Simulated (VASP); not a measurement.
# LaAl2BRu2 (P4/mmm) in VASP: single point with r2SCAN

Aim: the single point of LaAl2BRu2 with r2SCAN.

Program: VASP 6.6.1. These are calculated values, not measurements. Logs are shortened: lines on timing, memory, paths and dates and some standing lists are left out, and cuts for length are marked.

## Step 1: The cell of the first run

Symmetry: P4/mmm, No. 123, tetragonal system. Conventional cell: a = 4.213 Å, b = 4.213 Å, c = 5.678 Å, α = 90.00°, β = 90.00°, γ = 90.00°. Within 3.7 Å of La (site symmetry 4/mmm) lie 2 B at 2.84 Å and 8 Al at 3.30 Å and 8 Ru at 3.54 Å. Al (site symmetry 4mm) has 4 Ru at 2.54 Å and 2 Al at 2.83 to 2.84 Å and 4 La at 3.30 Å and 4 B at 3.30 Å within 3.4 Å. B (site symmetry 4/mmm) has 4 Ru at 2.11 Å and 2 La at 2.84 Å within 2.9 Å. Within 2.8 Å of Ru (site symmetry mmm) lie 2 B at 2.11 Å and 4 Al at 2.54 Å.

## Step 2: Single point, r2SCAN

Contents of POSCAR:

```
LaAl2BRu2
1.0
    4.2133753950      0.0000000000      0.0000000000
    0.0000000000      4.2133753950      0.0000000000
    0.0000000000      0.0000000000      5.6783694621
La Al B Ru
1 2 1 2
Direct
    0.0000000000      0.0000000000      0.5000000000
    0.5000000000      0.5000000000      0.2504696120
    0.5000000000      0.5000000000      0.7495303880
    0.0000000000      0.0000000000      0.0000000000
    0.0000000000      0.5000000000      0.0000000000
    0.5000000000      0.0000000000      0.0000000000
```

Contents of INCAR.step1:

```
PREC = Accurate
ENCUT = 520
ISMEAR = 0
SIGMA = 0.05
LREAL = F
LASPH = T
NELM = 80
NBANDS = 33
GGA = PE
ALGO = Normal
EDIFF = 1E-4
LWAVE = T
LCHARG = F
```

Contents of INCAR.step2:

```
PREC = Accurate
ENCUT = 520
EDIFF = 1E-7
ISMEAR = 0
SIGMA = 0.05
LREAL = F
LASPH = T
NELM = 80
ALGO = Normal
ISIF = 2
LWAVE = F
LCHARG = F
METAGGA = R2SCAN
LMIXTAU = T
NBANDS = 33
ISTART = 1
```

Contents of KPOINTS:

```
Automatic mesh
0
Gamma
  8 8 6
```

Potentials or basis: VASP PAW PBE potentials, release 64 (La, Al, B, Ru_pv).

Run with:

```bash
cat potpaw_PBE.64/La/POTCAR potpaw_PBE.64/Al/POTCAR potpaw_PBE.64/B/POTCAR potpaw_PBE.64/Ru_pv/POTCAR > POTCAR
cp INCAR.step1 INCAR
mpirun -np 1 vasp_std > vasp.out
cp INCAR.step2 INCAR
mpirun -np 1 vasp_std > vasp.out
```

OUTCAR:

```text
PREC = Accurate
   ENCUT = 520
   EDIFF = 1E-7
   ISMEAR = 0
   LREAL = F
   LASPH = T
   NELM = 80
   ISIF = 2
   METAGGA = R2SCAN
   ISTART = 1

 ion  position               nearest neighbor table
   1  0.000  0.000  0.500-   4 2.84   4 2.84   2 3.30   3 3.30   2 3.30   3 3.30   2 3.30   3 3.30
                             2 3.30   3 3.30
   2  0.500  0.500  0.250-   5 2.54   6 2.54   6 2.54   5 2.54   3 2.83   3 2.84   1 3.30   1 3.30
                             1 3.30   1 3.30
   3  0.500  0.500  0.750-   5 2.54   6 2.54   6 2.54   5 2.54   2 2.83   2 2.84   1 3.30   1 3.30
                             1 3.30   1 3.30
   4  0.000  0.000  0.000-   5 2.11   6 2.11   5 2.11   6 2.11   1 2.84   1 2.84
   5  0.000  0.500  0.000-   4 2.11   4 2.11   2 2.54   3 2.54   2 2.54   3 2.54   6 2.98   6 2.98
                             6 2.98   6 2.98
   6  0.500  0.000  0.000-   4 2.11   4 2.11   2 2.54   2 2.54   3 2.54   3 2.54   5 2.98   5 2.98
                             5 2.98   5 2.98

  LATTYP: Found a simple tetragonal cell.
 ALAT       =     4.2133753950
 C/A-ratio  =     1.3477008170

  Lattice vectors:

 A1 = (   4.2133753950,   0.0000000000,   0.0000000000)
 A2 = (   0.0000000000,   4.2133753950,   0.0000000000)
 A3 = (   0.0000000000,   0.0000000000,   5.6783694621)

Analysis of symmetry for initial positions (statically):
=====================================================================
 Subroutine PRICEL returns:
 Original cell was already a primitive cell.

 Routine SETGRP: Setting up the symmetry group for a
 simple tetragonal supercell.

 Subroutine GETGRP returns: Found 16 space group operations
 (whereof 16 operations were pure point group operations)
 out of a pool of 16 trial point group operations.

The static configuration has the point symmetry D_4h.

Analysis of symmetry for dynamics (positions and initial velocities):
=====================================================================
 Subroutine PRICEL returns:
 Original cell was already a primitive cell.

 Routine SETGRP: Setting up the symmetry group for a
 simple tetragonal supercell.

 Subroutine GETGRP returns: Found 16 space group operations
 (whereof 16 operations were pure point group operations)
 out of a pool of 16 trial point group operations.

The dynamic configuration has the point symmetry D_4h.

 Subroutine INISYM returns: Found 16 space group operations
 (whereof 16 operations are pure point group operations),
 and found     1 'primitive' translations

----------------------------------------------------------------------------------------

                                     Primitive cell

  volume of cell :     100.8054

  direct lattice vectors                    reciprocal lattice vectors
     4.213375395  0.000000000  0.000000000     0.237339403  0.000000000  0.000000000
     0.000000000  4.213375395  0.000000000     0.000000000  0.237339403  0.000000000
     0.000000000  0.000000000  5.678369462     0.000000000  0.000000000  0.176106892

  length of vectors
     4.213375395  4.213375395  5.678369462     0.237339403  0.237339403  0.176106892

  position of ions in fractional coordinates (direct lattice)
     0.000000000  0.000000000  0.500000000
     0.500000000  0.500000000  0.250469612
     0.500000000  0.500000000  0.749530388
     0.000000000  0.000000000  0.000000000
     0.000000000  0.500000000  0.000000000
     0.500000000  0.000000000  0.000000000

  ion indices of the primitive-cell ions
   primitive index   ion index
                 1           1
                 2           2
                 3           3
                 4           4
                 5           5
                 6           6

----------------------------------------------------------------------------------------

 KPOINTS: Automatic mesh

Automatic generation of k-mesh.
 Grid dimensions read from file:
 generate k-points for:    8    8    6

 Generating k-lattice:

  Cartesian coordinates                     Fractional coordinates (reciprocal lattice)
     0.029667425  0.000000000  0.000000000     0.125000000  0.000000000  0.000000000
     0.000000000  0.029667425  0.000000000     0.000000000  0.125000000  0.000000000
     0.000000000  0.000000000  0.029351149     0.000000000  0.000000000  0.166666667

  Length of vectors
     0.029667425  0.029667425  0.029351149

  Shift w.r.t. Gamma in fractional coordinates (k-lattice)
     0.000000000  0.000000000  0.000000000

 Subroutine IBZKPT returns following result:
 ===========================================

 Found     60 irreducible k-points:

 Following reciprocal coordinates:
            Coordinates               Weight
  0.000000  0.000000  0.000000      1.000000
  0.125000  0.000000  0.000000      4.000000
  0.250000  0.000000  0.000000      4.000000
  0.375000  0.000000  0.000000      4.000000
  0.500000  0.000000  0.000000      2.000000
  0.125000  0.125000  0.000000      4.000000
[... 16 lines left out ...]
  0.375000  0.125000  0.166667     16.000000
  0.500000  0.125000  0.166667      8.000000
 [... further k-points ...]
   k-points           NKPTS =     60   k-points in BZ     NKDIM =     60   number of bands    NBANDS=     33
   number of dos      NEDOS =    301   number of ions     NIONS =      6
   total plane-waves  NPLWV =  43008
   dimension x,y,z NGX =    32 NGY =   32 NGZ =   42
   dimension x,y,z NGXF=    64 NGYF=   64 NGZF=   84
   ions per type =               1   2   1   2
   NGX,Y,Z   is equivalent  to a cutoff of  12.63, 12.63, 12.30 a.u.
   NGXF,Y,Z  is equivalent  to a cutoff of  25.25, 25.25, 24.59 a.u.
 SYSTEM =  unknown system
   PREC   = accura    normal or accurate (medium, high low for compatibility)
   ISTART =      1    job   : 0-new  1-cont  2-samecut
   ICHARG =      0    charge: 1-file 2-atom 10-const
   ISPIN  =      1    spin polarized calculation?
   LNONCOLLINEAR =      F non collinear calculations
   LSORBIT =      F    spin-orbit coupling
   LASPH  =      T    aspherical Exc in radial PAW
   ENCUT  =  520.0 eV  38.22 Ry    6.18 a.u.   7.83  7.83 10.56*2*pi/ulx,y,z
   NELM   =     80;   NELMIN=  2; NELMDL=  0     # of ELM steps
   EDIFF  = 0.1E-06   stopping-criterion for ELM
   LREAL  =      F    real-space projection
   EDIFFG = 0.1E-05   stopping-criterion for IOM
   NSW    =      0    number of steps for IOM
   IBRION =     -1    ionic relax: 0-MD 1-quasi-New 2-CG
   NFREE  =      0    steps in history (QN), initial steepest desc. (CG)
   ISIF   =      2    stress and relaxation
   ISYM   =      2    0-nonsym 1-usesym 2-fastsym
   POTIM  = 0.5000    time-step for ionic-motion
   TEBEG  =    0.0;   TEEND  =   0.0 temperature during run
   PSTRESS=    0.0 pullay stress
   NELECT =      48.0000    total number of electrons
   NUPDOWN=      -1.0000    fix difference up-down
   EMIN   =  10.00;   EMAX   =-10.00  energy-range for DOS
   EFERMI =   0.00;   METHOD = LEGACY
   ISMEAR =     0;   SIGMA  =   0.05  broadening in eV -4-tet -1-fermi 0-gaus
   EFERMI_NEDOS =   21; number of points for ismear=-14 and -15
   IALGO  =     38    algorithm
   IMIX   =      4    mixing-type and parameters
     AMIX     =   0.40;   BMIX     =  1.00
     AMIX_MAG =   1.60;   BMIX_MAG =  1.00
  volume/ion in A,a.u.               =      16.80       113.38
  Fermi-wavevector in a.u.,A,eV,Ry     =   1.278382  2.415791 22.235459  1.634260
  Thomas-Fermi vector in A             =   2.410928
   LORBIT       =      0    0 simple, 1 ext, 2 COOP (PROOUT), +10 PAW based schemes
   METAGGA = R2SCAN    functional components
   LHFCALC =     F    Hartree Fock is set to
   AEXX    =    0.0000 exact exchange contribution
   IVDW    =     0    specifies the selected vdW correction
   LEPSILON=     F    determine dielectric tensor
   LRPA    =     F    only Hartree local field effects (RPA)
 non-spin polarized calculation
 Gauss-broadening in eV      SIGMA  =   0.05
  energy-cutoff  :      520.00
  volume of cell :      100.81
 maximum number of plane-waves:      2740
 NGX is ok and might be reduce to    32
   NGX = 15   NGY = 15   NGZ = 21

 number of electron      47.9999994 magnetization

 Free energy of the ion-electron system (eV)
  ---------------------------------------------------
  ext. energy  EPLUGINS =         0.00000000
  ---------------------------------------------------
  free energy    TOTEN  =      -105.56837301 eV

  energy without entropy =     -105.56558767  energy(sigma->0) =     -105.56698034

 E-fermi :   9.0169     XC(G=0): -12.1056

 val. band max:        9.0095210931   @ k =   0.2500   0.0000   0.1667
 cond. band min:       9.0223706910   @ k =   0.5000   0.0000   0.0000
 fundamental gap:      0.0128495979
 Fermi energy:         9.0169070264

 k-point     1 :       0.0000    0.0000    0.0000
  band No.  band energies     occupation
      1     -34.9919      2.00000
      2     -34.9919      2.00000
      3     -34.7146      2.00000
      4     -34.7146      2.00000
      5     -34.5513      2.00000
      6     -34.5019      2.00000
[... 25 lines left out ...]
     32      12.1419      0.00000
     33      12.1419      0.00000

 k-point     2 :       0.1250    0.0000    0.0000
  band No.  band energies     occupation
      1     -34.9860      2.00000
      2     -34.9859      2.00000
      3     -34.7214      2.00000
      4     -34.7208      2.00000
      5     -34.5493      2.00000
      6     -34.5037      2.00000
[... 25 lines left out ...]
     32      12.1063      0.00000
     33      12.1807      0.00000

 k-point     3 :       0.2500    0.0000    0.0000
  band No.  band energies     occupation
      1     -34.9702      2.00000
      2     -34.9700      2.00000
      3     -34.7393      2.00000
      4     -34.7370      2.00000
      5     -34.5438      2.00000
      6     -34.5089      2.00000
[... 25 lines left out ...]
     32      12.0036      0.00000
     33      12.2224      0.00000

 k-point     4 :       0.3750    0.0000    0.0000
  band No.  band energies     occupation
      1     -34.9517      2.00000
      2     -34.9516      2.00000
      3     -34.7600      2.00000
      4     -34.7558      2.00000
      5     -34.5356      2.00000
      6     -34.5167      2.00000
[... 673 lines left out ...]
     32      11.9700      0.00000
     33      12.1329      0.00000

 k-point    23 :       0.3750    0.1250    0.1667
  band No.  band energies     occupation
      1     -34.9990      2.00000
      2     -34.9015      2.00000
      3     -34.8055      2.00000
      4     -34.7132      2.00000
      5     -34.5348      2.00000
      6     -34.5173      2.00000
[... 25 lines left out ...]
     32      11.9491      0.00000
     33      12.1172      0.00000

 k-point    24 :       0.5000    0.1250    0.1667
  band No.  band energies     occupation
      1     -34.9955      2.00000
      2     -34.8896      2.00000
      3     -34.8171      2.00000
      4     -34.7178      2.00000
      5     -34.5260      2.00000
      6     -34.5260      2.00000
[... 25 lines left out ...]
     32      11.9453      0.00000
     33      12.1067      0.00000

 [... further k-points ...]
[... 5 lines left out ...]
  --------------------------------------------------------------------------------------
  -------------------------------------------------------------------------------------
  Total        0.0713357      0.0713357     -0.0911590      0.0000000      0.0000000     -0.0000000
  in kB        1.1337925      1.1337925     -1.4488587      0.0000000      0.0000000     -0.0000000
  external PRESSURE =       0.2729088 kB  Pullay stress =       0.0000000 kB

 VOLUME and BASIS-vectors are now :
 -----------------------------------------------------------------------------
  energy-cutoff  :      520.00
  volume of cell :      100.81
      direct lattice vectors                 reciprocal lattice vectors
     4.213375395  0.000000000  0.000000000     0.237339403  0.000000000  0.000000000
     0.000000000  4.213375395  0.000000000     0.000000000  0.237339403  0.000000000
     0.000000000  0.000000000  5.678369462     0.000000000  0.000000000  0.176106892

 POSITION                                       TOTAL-FORCE (eV/Angst)
 -----------------------------------------------------------------------------------
      0.00000      0.00000      2.83918        -0.000000     -0.000000      0.000000
      2.10669      2.10669      1.42226         0.000000      0.000000      0.014757
      2.10669      2.10669      4.25611        -0.000000      0.000000     -0.014757
      0.00000      0.00000      0.00000        -0.000000     -0.000000      0.000000
      0.00000      2.10669      0.00000        -0.000000     -0.000000      0.000000
      2.10669      0.00000      0.00000        -0.000000     -0.000000      0.000000
 -----------------------------------------------------------------------------------
    total drift:                               -0.000000     -0.000000     -0.000000

  FREE ENERGIE OF THE ION-ELECTRON SYSTEM (eV)
  ---------------------------------------------------
  free  energy   TOTEN  =      -105.5683730142 eV

  energy  without entropy=     -105.5655876661  energy(sigma->0) =     -105.56698034
```

Wall time 8.6 min (1 thread of AMD EPYC 9R45 (Zen 5), shared host); peak memory 0.34 GiB.

Results:

- Free energy: -105.5684 eV
- Pressure: 0.0 GPa
- Largest force: 0.015 eV/Å
- Band gap on the k mesh: zero (bands 24 and 25 overlap by 0.70 eV)

Forces on the atoms (eV/Å):
```
La   0.000  0.000  0.000
Al   0.000  0.000  0.015
Al   0.000  0.000 -0.015
B    0.000  0.000  0.000
Ru   0.000  0.000  0.000
Ru   0.000  0.000  0.000
```

Stress tensor (GPa, compression positive):
```
 0.11  0.00  0.00
 0.00  0.11  0.00
 0.00  0.00 -0.14
```

Caveat: the PAW data sets were made with another functional, which shifts forces and pressure a little; spin-orbit coupling is left out, which moves the levels of the heavy elements.
